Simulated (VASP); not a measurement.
# LiO: molecular dynamics, part 3 of 3

How do the atoms of LiO move at these temperatures? The start is a cell from a database of measured crystal structures.

VASP 6.6.1; PBEsol; plane waves and PAW (O, Li).

So far. Step 2 (Relax the host): The run ended after 6 ionic steps, 0.113 eV below its first step, once forces and stress met EDIFFG = -0.02.

## Step 3: Molecular dynamics (continued)

Second half of the stage. Pair distribution g(r) against r; read off at these points:

```
r (Å)    O-O   O-Li  Li-Li
 0.04      0      0      0
 0.21      0      0      0
 0.39      0      0      0
 0.56      0      0      0
 0.64      0      0      0
 0.81      0      0      0
 0.99      0      0      0
 1.16      0      0      0
 1.33  0.198      0      0
 1.50   2.20      0      0
 1.67  0.188    0.7      0
 1.84  0.137   3.57  0.034
 1.93  0.047   3.89  0.031
 2.10  0.066   2.28  0.159
 2.27  0.068   1.42  0.995
 2.44  0.088  0.621   1.41
 2.61  0.427  0.354   1.70
 2.79   1.06  0.493   2.41
 2.96   2.00  0.724   1.75
 3.04   2.25  0.684   1.48
 3.13   2.38  0.781   1.35
 3.21   2.13  0.785   1.16
 3.39   1.63   0.82   0.83
 3.56   1.23  0.957  0.664
 3.73  0.907  0.911  0.617
 3.90  0.671   0.89   0.79
 4.07  0.838  0.917  0.933
 4.16   1.11  0.858  0.837
 4.33  0.881  0.998  0.676
 4.50  0.553   1.29  0.741
 4.67  0.283   1.41  0.722
 4.84  0.321   1.39   1.09
 5.01  0.805   1.17   1.38
 5.19    1.2   1.08   1.52
 5.36   1.53  0.981   1.27
 5.44   1.44  0.959   1.14
 5.61   1.39  0.827  0.817
 5.79  0.924  0.622  0.739
 5.96  0.982  0.623   0.65
```

Beyond half the shortest lattice vector, 3.1 Å, g(r) counts periodic images.

From every step, with the plain mean of all displacements taken off; figures from the saved frames alone differ a little. The mean square displacement by time:

```
time (fs)  O (Å²)  Li (Å²)
        5  0.0043   0.0099
       10  0.0147   0.0338
       15   0.027   0.0591
       20  0.0386   0.0749
       25  0.0486   0.0804
       30  0.0567   0.0813
       35  0.0624   0.0838
       40   0.066   0.0896
       45  0.0671   0.0945
       50  0.0675   0.0936
       55  0.0673   0.0867
       60  0.0652   0.0785
       65  0.0613   0.0753
       70  0.0558   0.0768
       75  0.0503   0.0767
       80  0.0478   0.0716
       85  0.0507   0.0631
       90  0.0562   0.0567
       95  0.0617   0.0563
      100  0.0639   0.0620
      105  0.0634   0.0745
      110  0.0614   0.0893
      115  0.0599   0.0968
      120  0.0629   0.0936
      125  0.0697   0.0878
      130  0.0776   0.0883
      135  0.0852    0.101
      140  0.0908    0.120
      145  0.0940    0.139
      150  0.0940    0.150
      155  0.0912    0.152
      160  0.0892    0.148
      165  0.0901    0.143
      170  0.0953    0.141
      175   0.104    0.139
      180   0.115    0.135
      185   0.125    0.130
      190   0.130    0.127
      195   0.128    0.123
      200   0.123    0.120
      205   0.119    0.119
      210   0.118    0.115
      215   0.121    0.104
      220   0.127   0.0947
      225   0.134   0.0965
      230   0.138    0.110
      235   0.141    0.130
      240   0.141    0.147
      245   0.139    0.159
```

## Step 4: Molecular dynamics, bad settings

INCAR reads:

```
SYSTEM = LiO
PREC = Normal
ENCUT = 120
EDIFF = 1E-04
NELM = 60
ISMEAR = -1
SIGMA = 0.1034
LREAL = Auto
ALGO = Fast
GGA = PS
LWAVE = .FALSE.
LCHARG = .FALSE.
NCORE = 4
IBRION = 0
NSW = 30
POTIM = 1
TEBEG = 600
MDALGO = 1
ANDERSEN_PROB = 0
ISYM = 0
NWRITE = 1
```

POSCAR reads:

```
LiO
1.0
    6.2619266290      0.0000000000      0.0000000000
   -3.1309633144      5.4229875374      0.0000000000
    0.0000000000      0.0000000000      7.5824850025
O Li
16 16
Direct
    0.3333333334      0.1666666666      0.1490877942
    0.3333333334      0.6666666666      0.1490877942
    0.8333333334      0.1666666666      0.1490877942
    0.8333333334      0.6666666666      0.1490877942
    0.1666666666      0.3333333334      0.6490877942
    0.1666666666      0.8333333334      0.6490877942
    0.6666666667      0.3333333334      0.6490877942
    0.6666666667      0.8333333334      0.6490877942
    0.3333333334      0.1666666666      0.3509122058
    0.3333333334      0.6666666666      0.3509122058
    0.8333333334      0.1666666666      0.3509122058
    0.8333333334      0.6666666666      0.3509122058
    0.1666666666      0.3333333334      0.8509122058
    0.1666666666      0.8333333334      0.8509122058
    0.6666666667      0.3333333334      0.8509122058
    0.6666666667      0.8333333334      0.8509122058
    0.0000000000      0.0000000000      0.5000000000
    0.0000000000      0.5000000000      0.5000000000
    0.5000000000      0.0000000000      0.5000000000
    0.5000000000      0.5000000000      0.5000000000
    0.0000000000      0.0000000000      0.0000000000
    0.0000000000      0.5000000000      0.0000000000
    0.5000000000      0.0000000000      0.0000000000
    0.5000000000      0.5000000000      0.0000000000
    0.3333333334      0.1666666666      0.7500000000
    0.3333333334      0.6666666666      0.7500000000
    0.8333333334      0.1666666666      0.7500000000
    0.8333333334      0.6666666666      0.7500000000
    0.1666666666      0.3333333334      0.2500000000
    0.1666666666      0.8333333334      0.2500000000
    0.6666666667      0.3333333334      0.2500000000
    0.6666666667      0.8333333334      0.2500000000
```

KPOINTS reads:

```
Automatic mesh
0
Gamma
1 1 1
0 0 0
```

Potentials, in the order of the species: O and Li (PBE family, release 64).

The run is started by

```
mpirun -np 4 vasp_gam
```

What it wrote:

```text
[... set-up lines as in an earlier step ...]
 entering main loop
       N       E                     dE             d eps       ncg     rms          rms(c)
DAV:   1     0.133272101809E+03    0.13327E+03   -0.27824E+04   202   0.449E+02
DAV:   2    -0.258262278228E+03   -0.39153E+03   -0.36975E+03   196   0.174E+02
DAV:   3    -0.280732413863E+03   -0.22470E+02   -0.21855E+02   172   0.393E+01
DAV:   4    -0.280976024267E+03   -0.24361E+00   -0.24255E+00   164   0.375E+00
DAV:   5    -0.280981144289E+03   -0.51200E-02   -0.51114E-02   172   0.389E-01    0.729E+01
RMM:   6    -0.185412074463E+03    0.95569E+02   -0.14310E+02   146   0.332E+01    0.349E+01
RMM:   7    -0.175838153360E+03    0.95739E+01   -0.55961E+01   146   0.212E+01    0.906E+00
RMM:   8    -0.176040290099E+03   -0.20214E+00   -0.25081E+00   146   0.493E+00    0.160E+00
RMM:   9    -0.175968378434E+03    0.71912E-01   -0.20972E-01   146   0.124E+00    0.539E-01
RMM:  10    -0.175964683177E+03    0.36953E-02   -0.84384E-02   146   0.828E-01    0.285E-01
RMM:  11    -0.175961902748E+03    0.27804E-02   -0.81340E-03   146   0.257E-01    0.706E-02
RMM:  12    -0.175962483516E+03   -0.58077E-03   -0.42259E-03   146   0.155E-01    0.874E-02
RMM:  13    -0.175962113823E+03    0.36969E-03   -0.96582E-04   138   0.883E-02    0.113E-02
RMM:  14    -0.175962118124E+03   -0.43014E-05   -0.10563E-04    89   0.261E-02
      1 T=   613. E= -.17350724E+03 F= -.17596212E+03 E0= -.17596205E+03  EK= 0.24549E+01 SP= 0.00E+00 SK= 0.00E+00
 bond charge predicted
       N       E                     dE             d eps       ncg     rms          rms(c)
DAV:   1    -0.176335980931E+03   -0.37387E+00   -0.66639E+00   162   0.919E+00    0.253E+00
RMM:   2    -0.176278174420E+03    0.57807E-01   -0.20505E-01   146   0.152E+00    0.112E+00
RMM:   3    -0.176280263524E+03   -0.20891E-02   -0.38812E-02   146   0.613E-01    0.201E-01
RMM:   4    -0.176281396110E+03   -0.11326E-02   -0.33793E-03   146   0.147E-01    0.506E-02
RMM:   5    -0.176281324404E+03    0.71705E-04   -0.52458E-04   117   0.612E-02
      2 T=   693. E= -.17350561E+03 F= -.17628132E+03 E0= -.17628126E+03  EK= 0.27757E+01 SP= 0.00E+00 SK= 0.00E+00
[... from here on, the cycles between the ionic steps are left out ...]
      3 T=   851. E= -.17350401E+03 F= -.17691413E+03 E0= -.17691407E+03  EK= 0.34101E+01 SP= 0.00E+00 SK= 0.00E+00
      4 T=  1095. E= -.17350580E+03 F= -.17789505E+03 E0= -.17789499E+03  EK= 0.43893E+01 SP= 0.00E+00 SK= 0.00E+00
      5 T=  1420. E= -.17351963E+03 F= -.17920783E+03 E0= -.17920775E+03  EK= 0.56882E+01 SP= 0.00E+00 SK= 0.00E+00
      6 T=  1775. E= -.17355695E+03 F= -.18067027E+03 E0= -.18067017E+03  EK= 0.71133E+01 SP= 0.00E+00 SK= 0.00E+00
      7 T=  2040. E= -.17361897E+03 F= -.18179293E+03 E0= -.18179276E+03  EK= 0.81740E+01 SP= 0.00E+00 SK= 0.00E+00
      8 T=  2038. E= -.17366516E+03 F= -.18182984E+03 E0= -.18182950E+03  EK= 0.81647E+01 SP= 0.00E+00 SK= 0.00E+00
      9 T=  1690. E= -.17362701E+03 F= -.18039703E+03 E0= -.18039635E+03  EK= 0.67700E+01 SP= 0.00E+00 SK= 0.00E+00
     10 T=  1201. E= -.17352565E+03 F= -.17833744E+03 E0= -.17833628E+03  EK= 0.48118E+01 SP= 0.00E+00 SK= 0.00E+00
     11 T=   945. E= -.17349266E+03 F= -.17727751E+03 E0= -.17727612E+03  EK= 0.37848E+01 SP= 0.00E+00 SK= 0.00E+00
     12 T=  1063. E= -.17355478E+03 F= -.17781502E+03 E0= -.17781383E+03  EK= 0.42602E+01 SP= 0.00E+00 SK= 0.00E+00
     13 T=  1371. E= -.17360818E+03 F= -.17910129E+03 E0= -.17910041E+03  EK= 0.54931E+01 SP= 0.00E+00 SK= 0.00E+00
     14 T=  1638. E= -.17361679E+03 F= -.18018146E+03 E0= -.18018073E+03  EK= 0.65647E+01 SP= 0.00E+00 SK= 0.00E+00
     15 T=  1753. E= -.17361056E+03 F= -.18063389E+03 E0= -.18063319E+03  EK= 0.70233E+01 SP= 0.00E+00 SK= 0.00E+00
     16 T=  1677. E= -.17359291E+03 F= -.18031156E+03 E0= -.18031088E+03  EK= 0.67186E+01 SP= 0.00E+00 SK= 0.00E+00
     17 T=  1431. E= -.17356172E+03 F= -.17929752E+03 E0= -.17929687E+03  EK= 0.57358E+01 SP= 0.00E+00 SK= 0.00E+00
     18 T=  1096. E= -.17353141E+03 F= -.17792146E+03 E0= -.17792084E+03  EK= 0.43900E+01 SP= 0.00E+00 SK= 0.00E+00
     19 T=   759. E= -.17351332E+03 F= -.17655581E+03 E0= -.17655519E+03  EK= 0.30425E+01 SP= 0.00E+00 SK= 0.00E+00
     20 T=   483. E= -.17350628E+03 F= -.17544091E+03 E0= -.17544029E+03  EK= 0.19346E+01 SP= 0.00E+00 SK= 0.00E+00
     21 T=   291. E= -.17350492E+03 F= -.17467231E+03 E0= -.17467167E+03  EK= 0.11674E+01 SP= 0.00E+00 SK= 0.00E+00
     22 T=   190. E= -.17350527E+03 F= -.17426559E+03 E0= -.17426495E+03  EK= 0.76032E+00 SP= 0.00E+00 SK= 0.00E+00
     23 T=   177. E= -.17350507E+03 F= -.17421476E+03 E0= -.17421415E+03  EK= 0.70969E+00 SP= 0.00E+00 SK= 0.00E+00
     24 T=   255. E= -.17350371E+03 F= -.17452397E+03 E0= -.17452343E+03  EK= 0.10203E+01 SP= 0.00E+00 SK= 0.00E+00
     25 T=   428. E= -.17350209E+03 F= -.17521587E+03 E0= -.17521542E+03  EK= 0.17138E+01 SP= 0.00E+00 SK= 0.00E+00
     26 T=   702. E= -.17350366E+03 F= -.17631737E+03 E0= -.17631699E+03  EK= 0.28137E+01 SP= 0.00E+00 SK= 0.00E+00
     27 T=  1072. E= -.17351574E+03 F= -.17781018E+03 E0= -.17780985E+03  EK= 0.42944E+01 SP= 0.00E+00 SK= 0.00E+00
     28 T=  1492. E= -.17354944E+03 F= -.17952653E+03 E0= -.17952622E+03  EK= 0.59771E+01 SP= 0.00E+00 SK= 0.00E+00
     29 T=  1845. E= -.17361166E+03 F= -.18100274E+03 E0= -.18100238E+03  EK= 0.73911E+01 SP= 0.00E+00 SK= 0.00E+00
 bond charge predicted
 prediction of wavefunctions
       N       E                     dE             d eps       ncg     rms          rms(c)
DAV:   1    -0.181436034585E+03   -0.43337E+00   -0.62592E-02   204   0.877E+00    0.314E-01
RMM:   2    -0.181447636326E+03   -0.11602E-01   -0.13544E-01   146   0.100E+00    0.144E-01
RMM:   3    -0.181448468456E+03   -0.83213E-03   -0.91458E-03   149   0.263E-01    0.802E-02
RMM:   4    -0.181448632152E+03   -0.16370E-03   -0.11328E-03   137   0.881E-02    0.187E-02
RMM:   5    -0.181448654278E+03   -0.22126E-04   -0.18279E-04    95   0.351E-02
     30 T=  1940. E= -.17367536E+03 F= -.18144865E+03 E0= -.18144815E+03  EK= 0.77733E+01 SP= 0.00E+00 SK= 0.00E+00
Information: wavefunction orthogonal band   73  0.7952
 bond charge predicted
 prediction of wavefunctions
 wavefunctions rotated
```

Elapsed: 5.6 s, on 4 MPI ranks of AMD EPYC 9R45, shared host; peak memory 0.31 GiB.

From OUTCAR (step 4):

```text
 Found      1 irreducible k-points:

   dimension x,y,z NGX =    18 NGY =   18 NGZ =   20
   dimension x,y,z NGXF=    36 NGYF=   36 NGZF=   40

   ENCUT  =  120.0 eV   8.82 Ry    2.97 a.u.   5.59  5.59  6.77*2*pi/ulx,y,z

   NELECT =     112.0000    total number of electrons

 E-fermi :   5.8301

 k-point     1 :       0.0000    0.0000    0.0000
  band No.  band energies     occupation
    ...
     52       4.0359      2.00000
     53       4.1309      2.00000
     54       4.3821      2.00000
     55       4.8554      1.99984
     56       4.9352      1.99965
     57       6.6854      0.00051
     58       8.0105      0.00000
     59       8.7061      0.00000
     60       8.8560      0.00000
     61       9.1063      0.00000
    ...

  energy-cutoff  :      120.00
  volume of cell :      257.49
      direct lattice vectors                 reciprocal lattice vectors
     6.261926629  0.000000000  0.000000000     0.159695260  0.092200101  0.000000000
    -3.130963314  5.422987537  0.000000000     0.000000000  0.184400202  0.000000000
     0.000000000  0.000000000  7.582485003     0.000000000  0.000000000  0.131882885

 POSITION                                       TOTAL-FORCE (eV/Angst)
 -----------------------------------------------------------------------------------
      1.62418      1.04765      1.18318         0.379956      0.024875     -3.882680
     -0.08063      3.71597      1.22345        -0.029501     -0.333861      5.274008
      4.89035      0.91794      1.34941         0.010238     -0.702363     -1.413814
      3.06028      3.47188      1.19688         0.050796      0.483615      2.565090
      0.01664      1.68743      4.97789        -0.611102      0.292187      1.687335
     -1.44038      4.48481      5.03015        -0.199030     -0.463717     -6.594547
      3.19561      1.99950      4.92367        -0.011263     -1.010844      0.537940
      1.51413      4.51478      5.00802        -0.204747      0.493458     -6.377609
      1.32117      0.85693      2.42808        -0.443071     -0.380828      3.712355
     -0.08768      3.62539      2.70643         0.428805      1.163598     -5.548925
      4.80126      1.09651      2.65137        -0.539729     -0.370502      1.264102
      2.93114      3.40028      2.54070         0.713807      0.135603     -2.456117
      0.00476      1.68611      6.32248         0.166424      0.225031     -1.736840
     -1.48198      4.61605      6.30166        -0.077466      0.080791      6.749064
      3.06654      1.91450      6.24604         0.577428     -0.550878      0.399788
      1.60393      4.42390      6.28063         0.346304      0.312787      6.918310
      2.98574      5.36257      3.79007         0.277034      0.031725      0.022993
     -1.48368      2.76211      3.83690        -0.245697     -0.128316      0.032236
      3.19902      0.08408      3.88659        -0.196654     -0.123729     -0.263505
      1.59126      2.63685      3.88393        -0.401222      0.117957     -0.393393
      0.12592      0.03537      7.47869        -0.015565     -0.144715      0.446289
     -1.48500      2.59434      0.08818        -0.404762      0.373433     -0.184310
     -0.01089      5.38119      0.17895         0.044087      0.211732     -0.532339
      1.59654      2.73147      0.03368        -0.129033      0.039178     -0.244254
      1.65556      0.89342      5.59678        -0.154527      0.263104      0.000333
      0.02042      3.50155      5.74799         0.022882      0.107179     -0.075077
      4.60062      0.87040      5.78927         0.154431      0.143746     -0.220764
      3.22036      3.70567      5.74672         0.057115     -0.012159     -0.220233
      0.03874      1.99344      1.82317         0.277575     -0.344178      0.373271
     -1.73919      4.50476      1.98200         0.120756     -0.435193     -0.165839
      3.17155      1.63959      1.92738         0.063472      0.396774      0.196696
      1.54620      4.51423      1.94865        -0.034974      0.122623     -0.065853
 -----------------------------------------------------------------------------------
    total drift:                               -0.007233      0.018112     -0.196292

  FREE ENERGIE OF THE ION-ELECTRON SYSTEM (eV)
  ---------------------------------------------------
  free  energy   TOTEN  =      -181.4486542777 eV

  energy  without entropy=     -181.4476395740  energy(sigma->0) =     -181.44814693

[... 3 parts as in an earlier step ...]

[... 1 further part left out ...]
```

The fault in the input: cutoff far too low. The run ended without an error.

## Step 5: Results

```json
{
  "stage 1 (nhc, 1200 to 1200 K)": "mean temperature over the second half 1246 K"
}
```

Over the second half of the last stage the temperature averages 1246 K, against a target of 1200 K at its end. The stage lasts 249 fs, and over its second half the mean square displacements average 0.11 Å² for O and 0.13 Å² for Li. In the last stage some displacements still grow at the end, so the places and amplitudes are not settled. The run is short and the cell small, so averages carry sampling noise and a crystal can overheat past its melting point. Pair distances beyond half the cell's width count periodic images.

[Lines on the potential files, build, host, timing and source positions are cut from VASP's logs without a mark.]

[Logs are printed without paths, hosts, clocks, repeated set-up lines and the standing remarks that a program may print on its own settings, such as how far it seeks lower states.]

[Hosts, paths, dates, database ids (printed as entryN), source tags and the programs' standing remarks are cut or masked in the printed files.]

[Runs that stopped without an error message from VASP are left out.]
